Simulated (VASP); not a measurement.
Write the native input for VASP 6.6.1 that does the following.

```yaml
Task: single point
Functional: PBEsol
Potentials_or_basis: VASP PAW PBE potentials, release 64 (Lu, As)
Cutoff: 520 eV
k_mesh: 18 × 18 × 18
Occupations: gaussian, width 0.1 eV
Spin: no spin polarisation
Dipole_correction: no
Further_INCAR_settings: ALGO = Normal; EDIFF = 1e-06; NBANDS = 22
```

The structure of LuAs lies in POSCAR:

```
LuAs
1.0
    0.0000000000      2.8048861135      2.8048861135
    2.8048861135      0.0000000000      2.8048861135
    2.8048861135      2.8048861135      0.0000000000
Lu As
1 1
Direct
    0.5000000000      0.5000000000      0.5000000000
    0.0000000000      0.0000000000      0.0000000000
```

The input as run:

INCAR

```
SYSTEM = LuAs
ALGO     = Normal         ! electronic algorithm
EDIFF    = 1E-6           ! SCF threshold, eV
ENCUT    = 520            ! plane-wave cutoff, eV
GGA      = PS             ! functional
ISIF     = 2              ! what is computed and relaxed
ISMEAR   = 0              ! smearing method
LASPH    = .True.         ! aspherical terms in the spheres
LCHARG   = .False.        ! write CHGCAR
LREAL    = .False.        ! projectors in reciprocal space
LWAVE    = .False.        ! write WAVECAR
NBANDS   = 22             ! bands
NELM     = 100            ! most SCF steps
PREC     = Accurate       ! precision mode
SIGMA    = 0.1            ! smearing width, eV
```

KPOINTS

```
k-points
0
Gamma
  18 18 18
  0 0 0
```

Potentials or basis: VASP PAW PBE potentials, release 64 (Lu, As).

Command:

```sh
$ cat potpaw_PBE.64/Lu/POTCAR potpaw_PBE.64/As/POTCAR > POTCAR
$ mpirun -np 1 vasp_std > vasp.out
```

Results of the run:

The pressure is 0.5 GPa and the band gap on the k mesh is zero (bands 15 and 16 overlap by 1.38 eV).

Caveat: the PAW data sets were made with another functional, which shifts forces and pressure a little; spin-orbit coupling is left out, which moves the levels of the heavy elements.

It took 2 min on 1 thread of AMD EPYC 9R45 96-Core Processor (Zen 5), with other jobs on the host, peak memory 0.31 GiB.
